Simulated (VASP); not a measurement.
Given:

```yaml
crystal:
  lattice:
    - [0.00000, 2.22408, 2.22408]
    - [2.22408, 0.00000, 2.22408]
    - [2.22408, 2.22408, 0.00000]
  atoms:
    - { symbol: Nb, position: [0.00000, 0.00000, 0.00000] }
    - { symbol: C, position: [0.50000, 0.50000, 0.50000] }
```

Computed with PBEsol GGA, VASP's PBE PAW potentials (set 64) (plane waves; VASP). Settings: 650 eV cut-off, 13×13×13 Γ-centred mesh, first-order Methfessel-Paxton smearing of 0.10 eV, potentials Nb_sv C.

Finite-difference elastic constants of metals are sensitive to mesh and smearing; shear constants can be off by tens of GPa.

Problem. Give the elastic stiffness tensor with the ions relaxed (GPa, in the frame of the cell).

Solution. 
|  | xx | yy | zz | yz | xz | xy |
|---|---|---|---|---|---|---|
| xx | 739 | 111 | 111 | 0.0 | 0.0 | 0.0 |
| yy | 111 | 739 | 111 | 0.0 | 0.0 | 0.0 |
| zz | 111 | 111 | 739 | 0.0 | 0.0 | 0.0 |
| yz | 0.0 | 0.0 | 0.0 | 177 | 0.0 | 0.0 |
| xz | 0.0 | 0.0 | 0.0 | 0.0 | 177 | 0.0 |
| xy | 0.0 | 0.0 | 0.0 | 0.0 | 0.0 | 177 |

Problem. What does the run give for the Hill bulk modulus, Hill shear modulus, Young's modulus, Poisson's ratio?

Solution. 
```
Item                 Result
------------------  -------
Hill bulk modulus   321 GPa
Hill shear modulus  223 GPa
Young's modulus     543 GPa
Poisson's ratio       0.218
```

Measured: C11 620 GPa (computed value off by +19.2 %), C12 200 GPa (computed value off by -44.3 %), C44 150 GPa (computed value off by +17.9 %), as given by Zhigang Wu et al., Physical Review B (2005), arXiv:cond-mat/0412374. The calculation is for a static lattice, while the measured C11, C12, C44 hold thermal and zero-point effects, which are part of the difference.

The compound is NbC in the rock salt structure. It was relaxed first. The electron count is odd and the run is not spin-polarised, which forces a metal.
